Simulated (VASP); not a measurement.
**LiGa3: work function with PBE**

Slab: LiGa3, a slab with vacuum.

```
Ga Li
1.0
     4.07155    0.00000    0.00000
     0.00000    4.07155    0.00000
     0.00000    0.00000   25.17887
Ga Li
9 3
Direct
  0.00000 0.50000 0.29787
  0.50000 0.00000 0.29787
  0.50000 0.50000 0.37872
  0.00000 0.50000 0.45957
  0.50000 0.00000 0.45957
  0.50000 0.50000 0.54043
  0.00000 0.50000 0.62128
  0.50000 0.00000 0.62128
  0.50000 0.50000 0.70213
  0.00000 0.00000 0.37872
  0.00000 0.00000 0.54043
  0.00000 0.00000 0.70213
```

The cell isn't the ideal one: the (1 0 0) slab of LiGa3, cut from the database cell, not relaxed.

* Program: VASP 6.6.1
* Task: work function
* Functional: PBE
* Potentials or basis: VASP PAW PBE potentials, release 64 (Ga_d, Li_sv)
* Cutoff: 520 eV
* k mesh: 7 × 7 × 1
* Occupations: gaussian, width 0.05 eV
* Spin: no spin polarisation
* Dipole correction: yes
* Further INCAR settings: ALGO = Normal; EDIFF = 1e-07

```
Largest force                   : 0.203 eV/Å
Band gap on the k mesh          : none (metal or under the smearing width)
Work function of the upper face : 3.77 eV
Work function of the lower face : 4.32 eV
```

Forces in eV/Å, atoms in the order of the input:
```
Ga   0.000  0.000 -0.038
Ga   0.000  0.000 -0.038
Ga   0.000  0.000  0.033
Ga   0.000  0.000 -0.156
Ga   0.000  0.000 -0.156
Ga   0.000  0.000  0.203
Ga   0.000  0.000  0.089
Ga   0.000  0.000  0.089
Ga   0.000  0.000 -0.170
Li   0.000  0.000  0.139
Li   0.000  0.000  0.010
Li   0.000  0.000 -0.004
```

Levels at points of the mesh, in eV from the Fermi level:
```tsv
k point	band 59	band 60	band 61	band 62	band 63	band 64	band 65	band 66
(0.00, 0.00, 0.00)	-1.09	-0.94	-0.94	-0.60	0.05	0.05	0.52	1.78
```

Run time: 8 min on 1 thread of Intel(R) Xeon(R) Platinum 8488C (Sapphire Rapids) (shared host), peak memory 0.52 GiB.
